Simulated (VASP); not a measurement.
# Te3Au (P2) in VASP: single point with PBEsol

Aim: the single point of Te3Au with PBEsol.

Everything below comes from runs of VASP 6.6.1. Logs are shortened: lines on timing, memory, paths and dates and some standing lists are left out, and cuts for length are marked.

## 1. The cell of the first run

It takes space group P2 (No. 3, monoclinic). The conventional cell has a = 3.269 Å, b = 12.605 Å, c = 3.337 Å, α = 90.00°, β = 93.63°, γ = 90.00°. Te (site symmetry 2) has 1 Au at 2.30 Å within 3.0 Å. Te (site symmetry 2) has 6 Te at 3.27 to 3.96 Å within 4.3 Å. Within 3.4 Å of Te (site symmetry 2) lie 1 Au at 2.60 Å and 4 Te at 3.27 to 3.34 Å. Au (site symmetry 2) has 2 Te at 2.30 to 2.60 Å within 3.0 Å.

## 2. Single point, PBEsol (strained and its atoms moved)

Input file INCAR:

```
ALGO = Normal
EDIFF = 1E-7
ENCUT = 520
GGA = PS
ISIF = 2
ISMEAR = 0
LASPH = True
LCHARG = False
LREAL = False
LWAVE = False
NBANDS = 22
NELM = 60
PREC = Accurate
SIGMA = 0.1
```

Input file KPOINTS:

```
k-points
0
Gamma
  12 12 4
```

Input file POSCAR:

```
Te3Au
1.0
    3.2676903360      0.1046817557      0.0000000000
    0.1046817557      3.3353890885      0.0000000000
    0.0000000000      0.0000000000     12.6045963313
Te Au
3 1
Direct
    0.0000000000      0.0000000000      0.1893435095
    0.0000000000      0.0000000000      0.5037084906
    0.0000000000      0.0000000000      0.8002753597
    0.0000000000      0.0000000000      0.0066726402
```

Potentials or basis: VASP PAW PBE potentials, release 64 (Te, Au).

The run is started by

```bash
cat potpaw_PBE.64/Te/POTCAR potpaw_PBE.64/Au/POTCAR > POTCAR
mpirun -np 1 vasp_std > vasp.out
```

OUTCAR:

```text
EDIFF = 1E-7
   ENCUT = 520
   GGA = PS
   ISIF = 2
   ISMEAR = 0
   LASPH = True
   LREAL = False
   NELM = 60
   PREC = Accurate

 ion  position               nearest neighbor table
   1  0.000  0.000  0.189-   4 2.30
   2  0.000  0.000  0.504-
   3  0.000  0.000  0.800-   4 2.60
   4  0.000  0.000  0.007-   1 2.30   3 2.60

  LATTYP: Found a simple monoclinic cell.
 ALAT       =     3.2693666668
 B/A-ratio  =     3.8553633214
 C/A-ratio  =     1.0206965910
 COS(beta)  =    -0.0633568525

  Lattice vectors:

 A1 = (   3.2676903360,   0.1046817557,   0.0000000000)
 A2 = (   0.0000000000,   0.0000000000,  12.6045963313)
 A3 = (  -0.1046817557,  -3.3353890885,   0.0000000000)

Analysis of symmetry for initial positions (statically):
=====================================================================
 Subroutine PRICEL returns:
 Original cell was already a primitive cell.

 Routine SETGRP: Setting up the symmetry group for a
 simple monoclinic supercell.

 Subroutine GETGRP returns: Found  2 space group operations
 (whereof  2 operations were pure point group operations)
 out of a pool of  4 trial point group operations.

The static configuration has the point symmetry C_2 .

Analysis of symmetry for dynamics (positions and initial velocities):
=====================================================================
 Subroutine PRICEL returns:
 Original cell was already a primitive cell.

 Routine SETGRP: Setting up the symmetry group for a
 simple monoclinic supercell.

 Subroutine GETGRP returns: Found  2 space group operations
 (whereof  2 operations were pure point group operations)
 out of a pool of  4 trial point group operations.

The dynamic configuration has the point symmetry C_2 .

 Subroutine INISYM returns: Found  2 space group operations
 (whereof  2 operations are pure point group operations),
 and found     1 'primitive' translations

----------------------------------------------------------------------------------------

                                     Primitive cell

  volume of cell :     137.2396

  direct lattice vectors                    reciprocal lattice vectors
     3.267690336  0.104681756  0.000000000     0.306334550 -0.009614362  0.000000000
     0.104681756  3.335389088  0.000000000    -0.009614362  0.300116844  0.000000000
     0.000000000  0.000000000 12.604596331     0.000000000  0.000000000  0.079336138

  length of vectors
     3.269366667  3.337031412 12.604596331     0.306485387  0.300270805  0.079336138

  position of ions in fractional coordinates (direct lattice)
     0.000000000  0.000000000  0.189343509
     0.000000000  0.000000000  0.503708491
     0.000000000  0.000000000  0.800275360
     0.000000000  0.000000000  0.006672640

  ion indices of the primitive-cell ions
   primitive index   ion index
                 1           1
                 2           2
                 3           3
                 4           4

----------------------------------------------------------------------------------------

 KPOINTS: k-points

Automatic generation of k-mesh.
 Grid dimensions read from file:
 generate k-points for:   12   12    4

 Generating k-lattice:

  Cartesian coordinates                     Fractional coordinates (reciprocal lattice)
     0.025527879 -0.000801197  0.000000000     0.083333333  0.000000000  0.000000000
    -0.000801197  0.025009737  0.000000000    -0.000000000  0.083333333  0.000000000
     0.000000000  0.000000000  0.019834035     0.000000000  0.000000000  0.250000000

  Length of vectors
     0.025540449  0.025022567  0.019834035

  Shift w.r.t. Gamma in fractional coordinates (k-lattice)
     0.000000000  0.000000000  0.000000000

 Subroutine IBZKPT returns following result:
 ===========================================

 Found    222 irreducible k-points:

 Following reciprocal coordinates:
            Coordinates               Weight
  0.000000  0.000000  0.000000      1.000000
  0.083333  0.000000  0.000000      2.000000
  0.166667 -0.000000  0.000000      2.000000
  0.250000  0.000000  0.000000      2.000000
  0.333333 -0.000000  0.000000      2.000000
  0.416667  0.000000  0.000000      2.000000
[... 16 lines left out ...]
  0.250000  0.166667  0.000000      2.000000
  0.333333  0.166667  0.000000      2.000000
 [... further k-points ...]
   k-points           NKPTS =    222   k-points in BZ     NKDIM =    222   number of bands    NBANDS=     22
   number of dos      NEDOS =    301   number of ions     NIONS =      4
   total plane-waves  NPLWV =  64512
   dimension x,y,z NGX =    24 NGY =   28 NGZ =   96
   dimension x,y,z NGXF=    48 NGYF=   56 NGZF=  192
   ions per type =               3   1
   NGX,Y,Z   is equivalent  to a cutoff of  12.20, 13.95, 12.66 a.u.
   NGXF,Y,Z  is equivalent  to a cutoff of  24.41, 27.90, 25.32 a.u.
 SYSTEM =  unknown system
   PREC   = accura    normal or accurate (medium, high low for compatibility)
   ISTART =      0    job   : 0-new  1-cont  2-samecut
   ICHARG =      2    charge: 1-file 2-atom 10-const
   ISPIN  =      1    spin polarized calculation?
   LNONCOLLINEAR =      F non collinear calculations
   LSORBIT =      F    spin-orbit coupling
   LASPH  =      T    aspherical Exc in radial PAW
   ENCUT  =  520.0 eV  38.22 Ry    6.18 a.u.   6.08  6.20 23.44*2*pi/ulx,y,z
   NELM   =     60;   NELMIN=  2; NELMDL= -5     # of ELM steps
   EDIFF  = 0.1E-06   stopping-criterion for ELM
   LREAL  =      F    real-space projection
   EDIFFG = 0.1E-05   stopping-criterion for IOM
   NSW    =      0    number of steps for IOM
   IBRION =     -1    ionic relax: 0-MD 1-quasi-New 2-CG
   NFREE  =      0    steps in history (QN), initial steepest desc. (CG)
   ISIF   =      2    stress and relaxation
   ISYM   =      2    0-nonsym 1-usesym 2-fastsym
   POTIM  = 0.5000    time-step for ionic-motion
   TEBEG  =    0.0;   TEEND  =   0.0 temperature during run
   PSTRESS=    0.0 pullay stress
   NELECT =      29.0000    total number of electrons
   NUPDOWN=      -1.0000    fix difference up-down
   EMIN   =  10.00;   EMAX   =-10.00  energy-range for DOS
   EFERMI =   0.00;   METHOD = LEGACY
   ISMEAR =     0;   SIGMA  =   0.10  broadening in eV -4-tet -1-fermi 0-gaus
   EFERMI_NEDOS =   21; number of points for ismear=-14 and -15
   IALGO  =     38    algorithm
   IMIX   =      4    mixing-type and parameters
     AMIX     =   0.40;   BMIX     =  1.00
     AMIX_MAG =   1.60;   BMIX_MAG =  1.00
  volume/ion in A,a.u.               =      34.31       231.53
  Fermi-wavevector in a.u.,A,eV,Ry     =   0.975097  1.842666 12.936603  0.950814
  Thomas-Fermi vector in A             =   2.105609
   LORBIT       =      0    0 simple, 1 ext, 2 COOP (PROOUT), +10 PAW based schemes
   GGA     = PS    functional components
   LHFCALC =     F    Hartree Fock is set to
   AEXX    =    0.0000 exact exchange contribution
   IVDW    =     0    specifies the selected vdW correction
   LEPSILON=     F    determine dielectric tensor
   LRPA    =     F    only Hartree local field effects (RPA)
 non-spin polarized calculation
 Gauss-broadening in eV      SIGMA  =   0.10
  energy-cutoff  :      520.00
  volume of cell :      137.24
 maximum number of plane-waves:      3726
   NGX = 13   NGY = 13   NGZ = 47

 number of electron      29.0000000 magnetization

 Free energy of the ion-electron system (eV)
  ---------------------------------------------------
  ext. energy  EPLUGINS =         0.00000000
  ---------------------------------------------------
  free energy    TOTEN  =       -13.30019420 eV

  energy without entropy =      -13.28806193  energy(sigma->0) =      -13.29412807

 E-fermi :   4.4114     XC(G=0):  -9.0399

 val. band max:        4.4080224112   @ k =   0.2500   0.5000   0.5000
 cond. band min:       4.4117721227   @ k =   0.2500   0.3333   0.0000
 fundamental gap:      0.0037497115
 Fermi energy:         4.4113975982

 k-point     1 :       0.0000    0.0000    0.0000
  band No.  band energies     occupation
      1      -8.5282      2.00000
      2      -7.8451      2.00000
      3      -7.2694      2.00000
      4      -1.5257      2.00000
      5      -0.4749      2.00000
      6       0.2024      2.00000
[... 14 lines left out ...]
     21      11.4112      0.00000
     22      11.5911      0.00000

 k-point     2 :       0.0833    0.0000    0.0000
  band No.  band energies     occupation
      1      -8.4593      2.00000
      2      -7.7710      2.00000
      3      -7.1940      2.00000
      4      -1.4853      2.00000
      5      -0.3853      2.00000
      6       0.2336      2.00000
[... 14 lines left out ...]
     21      11.7301      0.00000
     22      12.0908      0.00000

 k-point     3 :       0.1667   -0.0000    0.0000
  band No.  band energies     occupation
      1      -8.2601      2.00000
      2      -7.5552      2.00000
      3      -6.9742      2.00000
      4      -1.3812      2.00000
      5      -0.1591      2.00000
      6       0.0548      2.00000
[... 14 lines left out ...]
     21      11.5825      0.00000
     22      11.9222      0.00000

 k-point     4 :       0.2500    0.0000    0.0000
  band No.  band energies     occupation
      1      -7.9569      2.00000
      2      -7.2212      2.00000
      3      -6.6336      2.00000
      4      -1.2497      2.00000
      5      -0.3125      2.00000
      6       0.0752      2.00000
[... 14 lines left out ...]
     21      11.8201      0.00000
     22      11.9118      0.00000

 k-point     5 :       0.3333   -0.0000    0.0000
  band No.  band energies     occupation
      1      -7.6049      2.00000
      2      -6.8220      2.00000
      3      -6.2264      2.00000
      4      -1.1400      2.00000
      5      -0.7504      2.00000
      6       0.2065      2.00000
[... 417 lines left out ...]
 k-point    22 :       0.1667    0.1667    0.0000
  band No.  band energies     occupation
      1      -8.0406      2.00000
      2      -7.3161      2.00000
      3      -6.7305      2.00000
      4      -1.2781      2.00000
      5       0.0555      2.00000
      6       0.1139      2.00000
[... 14 lines left out ...]
     21      12.2051      0.00000
     22      12.8943      0.00000

 k-point    23 :       0.2500    0.1667    0.0000
  band No.  band energies     occupation
      1      -7.7463      2.00000
      2      -6.9903      2.00000
      3      -6.3981      2.00000
      4      -1.1611      2.00000
      5      -0.2218      2.00000
      6       0.1414      2.00000
[... 14 lines left out ...]
     21      12.1265      0.00000
     22      12.6682      0.00000

 k-point    24 :       0.3333    0.1667    0.0000
  band No.  band energies     occupation
      1      -7.3987      2.00000
      2      -6.5935      2.00000
      3      -5.9929      2.00000
      4      -1.0525      2.00000
      5      -0.6267      2.00000
      6       0.1947      2.00000
[... 14 lines left out ...]
     21      11.8196      0.00000
     22      12.1074      0.00000

 [... further k-points ...]

------------------------ aborting loop because EDIFF is reached ----------------------------------------

  FORCE on cell =-STRESS in cart. coord.  units (eV):
  Direction    XX          YY          ZZ          XY          YZ          ZX
  --------------------------------------------------------------------------------------
  -------------------------------------------------------------------------------------
  Total       -5.5280412     -5.6945737     10.3539274     -0.4698222      0.0000000      0.0000000
  in kB      -64.5360515    -66.4802027    120.8749299     -5.4848486      0.0000000      0.0000000
  external PRESSURE =      -3.3804414 kB  Pullay stress =       0.0000000 kB

 VOLUME and BASIS-vectors are now :
 -----------------------------------------------------------------------------
  energy-cutoff  :      520.00
  volume of cell :      137.24
      direct lattice vectors                 reciprocal lattice vectors
     3.267690336  0.104681756  0.000000000     0.306334550 -0.009614362  0.000000000
     0.104681756  3.335389088  0.000000000    -0.009614362  0.300116844  0.000000000
     0.000000000  0.000000000 12.604596331     0.000000000  0.000000000  0.079336138

 POSITION                                       TOTAL-FORCE (eV/Angst)
 -----------------------------------------------------------------------------------
      0.00000      0.00000      2.38660        -0.000000      0.000000      4.532429
      0.00000      0.00000      6.34904         0.000000      0.000000     -0.008377
      0.00000      0.00000     10.08715         0.000000      0.000000     -0.393937
      0.00000      0.00000      0.08411        -0.000000      0.000000     -4.130115
 -----------------------------------------------------------------------------------
    total drift:                                0.000000      0.000000     -0.000032

  FREE ENERGIE OF THE ION-ELECTRON SYSTEM (eV)
  ---------------------------------------------------
  free  energy   TOTEN  =       -13.3001942046 eV

  energy  without entropy=      -13.2880619310  energy(sigma->0) =      -13.29412807
```

Run time: 13 min. Hardware: 1 thread of Oxide Virtual Turin-like, shared host; peak memory 0.67 GiB.

Results:

```
Free energy   : -13.3002 eV
Pressure      : -0.3 GPa
Largest force : 4.532 eV/Å
```

Forces on the atoms (eV/Å):
```
Te   0.000  0.000  4.532
Te   0.000  0.000 -0.008
Te   0.000  0.000 -0.394
Au   0.000  0.000 -4.130
```

Caveat: the cell differs from its parent crystal (strained and its atoms moved); the PAW data sets were made with another functional, which shifts forces and pressure a little; spin-orbit coupling is left out, which moves the levels of the heavy elements; this functional lacks dispersion, which binds the layers, so the pressure and a relaxed spacing across them are unreliable.
